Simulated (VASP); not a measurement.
# Li2H2Pd in VASP: a series of runs, part 2 of 2

VASP 6.6.1. Earlier steps stand in the parts before.

## (4) Single point, PBEsol

File INCAR:

```
SYSTEM = Li2H2Pd
PREC = Accurate ; ENCUT = 520
EDIFF = 1E-6 ; ISMEAR = -1
SIGMA = 0.05 ; LREAL = .FALSE.
LASPH = .TRUE. ; NELM = 100
ALGO = Normal ; ISIF = 2
LWAVE = .FALSE. ; LCHARG = .FALSE.
GGA = PS ; NBANDS = 17
```

File KPOINTS:

```
Automatic mesh
0
G
  12 12 12
  0 0 0
```

File POSCAR:

```
Li2H2Pd
1.0
   -1.5394300000      1.5394300000      5.1187730000
    1.5394300000     -1.5394300000      5.1187730000
    1.5394300000      1.5394300000     -5.1187730000
Li H Pd
2 2 1
Direct
    0.6451710000      0.6451710000      0.0000000000
    0.3548290000      0.3548290000      0.0000000000
    0.8366610000      0.8366610000      0.0000000000
    0.1633390000      0.1600910446     -0.0032479554
    0.0000000000      0.0000000000      0.0000000000
```

Potentials or basis: VASP PAW PBE potentials, release 64 (Li_sv, H, Pd).

Run with:

```console
$ cat potpaw_PBE.64/Li_sv/POTCAR potpaw_PBE.64/H/POTCAR potpaw_PBE.64/Pd/POTCAR > POTCAR
$ mpirun -np 1 vasp_std > vasp.out
```

OUTCAR:

```text
SYSTEM = Li2H2Pd
   PREC = Accurate
   ENCUT = 520
   EDIFF = 1E-6
   ISMEAR = -1
   LREAL = .FALSE.
   LASPH = .TRUE.
   NELM = 100
   ISIF = 2
   GGA = PS

 ion  position               nearest neighbor table
   1  0.645  0.645  0.000-   5 2.64   5 2.64   5 2.64   5 2.64
   2  0.355  0.355  0.000-   5 2.64   5 2.64   5 2.64   5 2.64
   3  0.837  0.837  0.000-   5 1.67
   4  0.163  0.160  0.997-   5 1.67
   5  0.000  0.000  0.000-   3 1.67   4 1.67   1 2.64   2 2.64   1 2.64   1 2.64   1 2.64   2 2.64
                             2 2.64   2 2.64

  LATTYP: Found a body centered tetragonal cell.
 ALAT       =     3.0788600000
 C/A-ratio  =     3.3251092937

  Lattice vectors:

 A1 = (  -1.5394300000,   1.5394300000,   5.1187730000)
 A2 = (   1.5394300000,  -1.5394300000,   5.1187730000)
 A3 = (   1.5394300000,   1.5394300000,  -5.1187730000)

Analysis of symmetry for initial positions (statically):
=====================================================================
 Subroutine PRICEL returns:
 Original cell was already a primitive cell.

 Routine SETGRP: Setting up the symmetry group for a
 body centered tetragonal supercell.

 Subroutine GETGRP returns: Found  2 space group operations
 (whereof  2 operations were pure point group operations)
 out of a pool of 16 trial point group operations.

The static configuration has the point symmetry C_1h.

Analysis of symmetry for dynamics (positions and initial velocities):
=====================================================================
 Subroutine PRICEL returns:
 Original cell was already a primitive cell.

 Routine SETGRP: Setting up the symmetry group for a
 body centered tetragonal supercell.

 Subroutine GETGRP returns: Found  2 space group operations
 (whereof  2 operations were pure point group operations)
 out of a pool of 16 trial point group operations.

[... 126 lines left out ...]
     AMIX_MAG =   1.60;   BMIX_MAG =  1.00
  volume/ion in A,a.u.               =       9.70        65.49
  Fermi-wavevector in a.u.,A,eV,Ry     =   1.176297  2.222879 18.826044  1.383675
  Thomas-Fermi vector in A             =   2.312663
   LORBIT       =      0    0 simple, 1 ext, 2 COOP (PROOUT), +10 PAW based schemes
   GGA     = PS    functional components
   LHFCALC =     F    Hartree Fock is set to
   AEXX    =    0.0000 exact exchange contribution
   IVDW    =     0    specifies the selected vdW correction
   LEPSILON=     F    determine dielectric tensor
   LRPA    =     F    only Hartree local field effects (RPA)
 non-spin polarized calculation
  energy-cutoff  :      520.00
  volume of cell :       48.52
 maximum number of plane-waves:      1326
 NGX is ok and might be reduce to    42
   NGX = 21   NGY = 21   NGZ = 21

 number of electron      18.0000006 magnetization

 Free energy of the ion-electron system (eV)
  ---------------------------------------------------
  ext. energy  EPLUGINS =         0.00000000
  ---------------------------------------------------
  free energy    TOTEN  =       -18.68832769 eV

  energy without entropy =      -18.68448815  energy(sigma->0) =      -18.68640792

 E-fermi :   4.2129     XC(G=0):  -9.9307

 val. band max:        4.2023323038   @ k =   0.5000   0.5000   0.0833
 cond. band min:       4.2169729684   @ k =  -0.2500   0.3333   0.1667
 fundamental gap:      0.0146406646
 Fermi energy:         4.2129269225

 k-point     1 :       0.0000    0.0000    0.0000
  band No.  band energies     occupation
      1     -41.0464      2.00000
      2     -41.0263      2.00000
      3      -3.8744      2.00000
      4      -0.5080      2.00000
      5       0.5417      2.00000
      6       0.6254      2.00000
[... 457 lines left out ...]
      4      -0.0567      2.00000
      5       0.1481      2.00000
      6       0.8940      2.00000
[... 9 lines left out ...]
     16      16.0965      0.00000
     17      17.3554      0.00000

 [... further k-points ...]

------------------------ aborting loop because EDIFF is reached ----------------------------------------

  FORCE on cell =-STRESS in cart. coord.  units (eV):
  Direction    XX          YY          ZZ          XY          YZ          ZX
  --------------------------------------------------------------------------------------
  -------------------------------------------------------------------------------------
  Total       -0.2676882     -0.2675047     -0.1635319      0.0000000      0.0000000      0.0000082
  in kB       -8.8388154     -8.8327555     -5.3996701      0.0000000      0.0000000      0.0002701
  external PRESSURE =      -7.6904137 kB  Pullay stress =       0.0000000 kB

 VOLUME and BASIS-vectors are now :
 -----------------------------------------------------------------------------
  energy-cutoff  :      520.00
  volume of cell :       48.52
      direct lattice vectors                 reciprocal lattice vectors
    -1.539430000  1.539430000  5.118773000     0.000000000  0.324795541  0.097679659
     1.539430000 -1.539430000  5.118773000     0.324795541  0.000000000  0.097679659
     1.539430000  1.539430000 -5.118773000     0.324795541  0.324795541  0.000000000

 POSITION                                       TOTAL-FORCE (eV/Angst)
 -----------------------------------------------------------------------------------
      0.00000      0.00000      6.60497        -0.002276     -0.000000      0.022861
      0.00000      0.00000      3.63258        -0.000710      0.000000     -0.022915
      0.00000      0.00000      8.56536         0.002886      0.000000      0.031260
      1.52943      1.53943     -3.44658         0.010371      0.000000     -0.031436
      0.00000      0.00000      0.00000        -0.010270     -0.000000      0.000230
 -----------------------------------------------------------------------------------
    total drift:                                0.000021     -0.000000      0.000002

  FREE ENERGIE OF THE ION-ELECTRON SYSTEM (eV)
  ---------------------------------------------------
  free  energy   TOTEN  =       -18.6883276939 eV

  energy  without entropy=      -18.6844881520  energy(sigma->0) =      -18.68640792
```

OSZICAR:

```text
N       E                     dE             d eps       ncg     rms          rms(c)
DAV:   1     0.833828533518E+02    0.83383E+02   -0.79869E+03 16184   0.107E+03
DAV:   2    -0.114869521221E+02   -0.94870E+02   -0.88298E+02 19102   0.244E+02
DAV:   3    -0.194961249413E+02   -0.80092E+01   -0.79140E+01 30088   0.477E+01
DAV:   4    -0.196162859079E+02   -0.12016E+00   -0.12004E+00 19294   0.818E+00
DAV:   5    -0.196182850223E+02   -0.19991E-02   -0.19988E-02 23423   0.878E-01    0.901E+00
DAV:   6    -0.189898620000E+02    0.62842E+00   -0.44590E+00 17283   0.154E+01    0.358E+00
DAV:   7    -0.187379630110E+02    0.25190E+00   -0.69801E-01 17887   0.737E+00    0.185E+00
DAV:   8    -0.186891282766E+02    0.48835E-01   -0.55674E-02 21681   0.141E+00    0.440E-01
DAV:   9    -0.186880759370E+02    0.10523E-02   -0.16965E-02 20097   0.980E-01    0.136E-01
DAV:  10    -0.186882999391E+02   -0.22400E-03   -0.96051E-04 21588   0.268E-01    0.440E-02
DAV:  11    -0.186883247293E+02   -0.24790E-04   -0.65853E-05 20172   0.650E-02    0.153E-02
DAV:  12    -0.186883278248E+02   -0.30955E-05   -0.84503E-06 20228   0.209E-02    0.307E-03
DAV:  13    -0.186883276939E+02    0.13085E-06   -0.36437E-07 13170   0.530E-03
   1 F= -.18688328E+02 E0= -.18686408E+02  d E =-.383954E-02
```

stdout:

```text
POSCAR found type information on POSCAR LiH Pd
 POSCAR found :  3 types and       5 ions
 scaLAPACK will be used
 -----------------------------------------------------------------------------
|                                                                             |
|                                                                             |
|     You enforced a specific xc type in the INCAR file but a different       |
|     I HOPE YOU KNOW WHAT YOU ARE DOING!                                     |
|                                                                             |
 -----------------------------------------------------------------------------

 LDA part: xc-table for (Slater+PW92), standard interpolation
 POSCAR, INCAR and KPOINTS ok, starting setup
 FFT: planning ... GRIDC
 FFT: planning ... GRID_SOFT
 FFT: planning ... GRID
 WAVECAR not read
 entering main loop
```

It took 13 min on 1 thread of Intel Xeon 8259CL, shared host; peak memory 0.57 GiB.

Results:

```yaml
Free_energy: -18.6883 eV
Largest_force: 0.033 eV/Å
Band_gap_on_the_k_mesh: zero (bands 9 and 10 overlap by 1.21 eV)
```

Forces on the atoms (eV/Å):
```
Li  -0.002  0.000  0.023
Li  -0.001  0.000 -0.023
H    0.003  0.000  0.031
H    0.010  0.000 -0.031
Pd  -0.010  0.000  0.000
```

Caveat: the cutoff is under 1.25 times the usual one of these potentials, so pressure, stress and relaxed cells hold a basis-set (Pulay) error; the PAW data sets were made with another functional, which shifts forces and pressure a little.

## (5) Summary

| cell | gap on the mesh (eV) | largest force (eV/Å) |
| --- | --- | --- |
| as given, atomic positions A | none | 0.03 |
| as given, atomic positions B | none | 0.04 |
| as given, atomic positions C | none | 0.03 |

Alike in all rows: task single point; level PBEsol; potentials or basis VASP PAW PBE potentials, release 64 (Li_sv, H, Pd); no spin polarisation; k mesh 12 × 12 × 12; cutoff (eV) 520; smearing fermi-dirac 0.05 eV.

Caveats: the cutoff is under 1.25 times the usual one of these potentials, so pressure, stress and relaxed cells hold a basis-set (Pulay) error; the PAW data sets were made with another functional, which shifts forces and pressure a little.

Absolute energies hang on the potentials; compare differences alone.
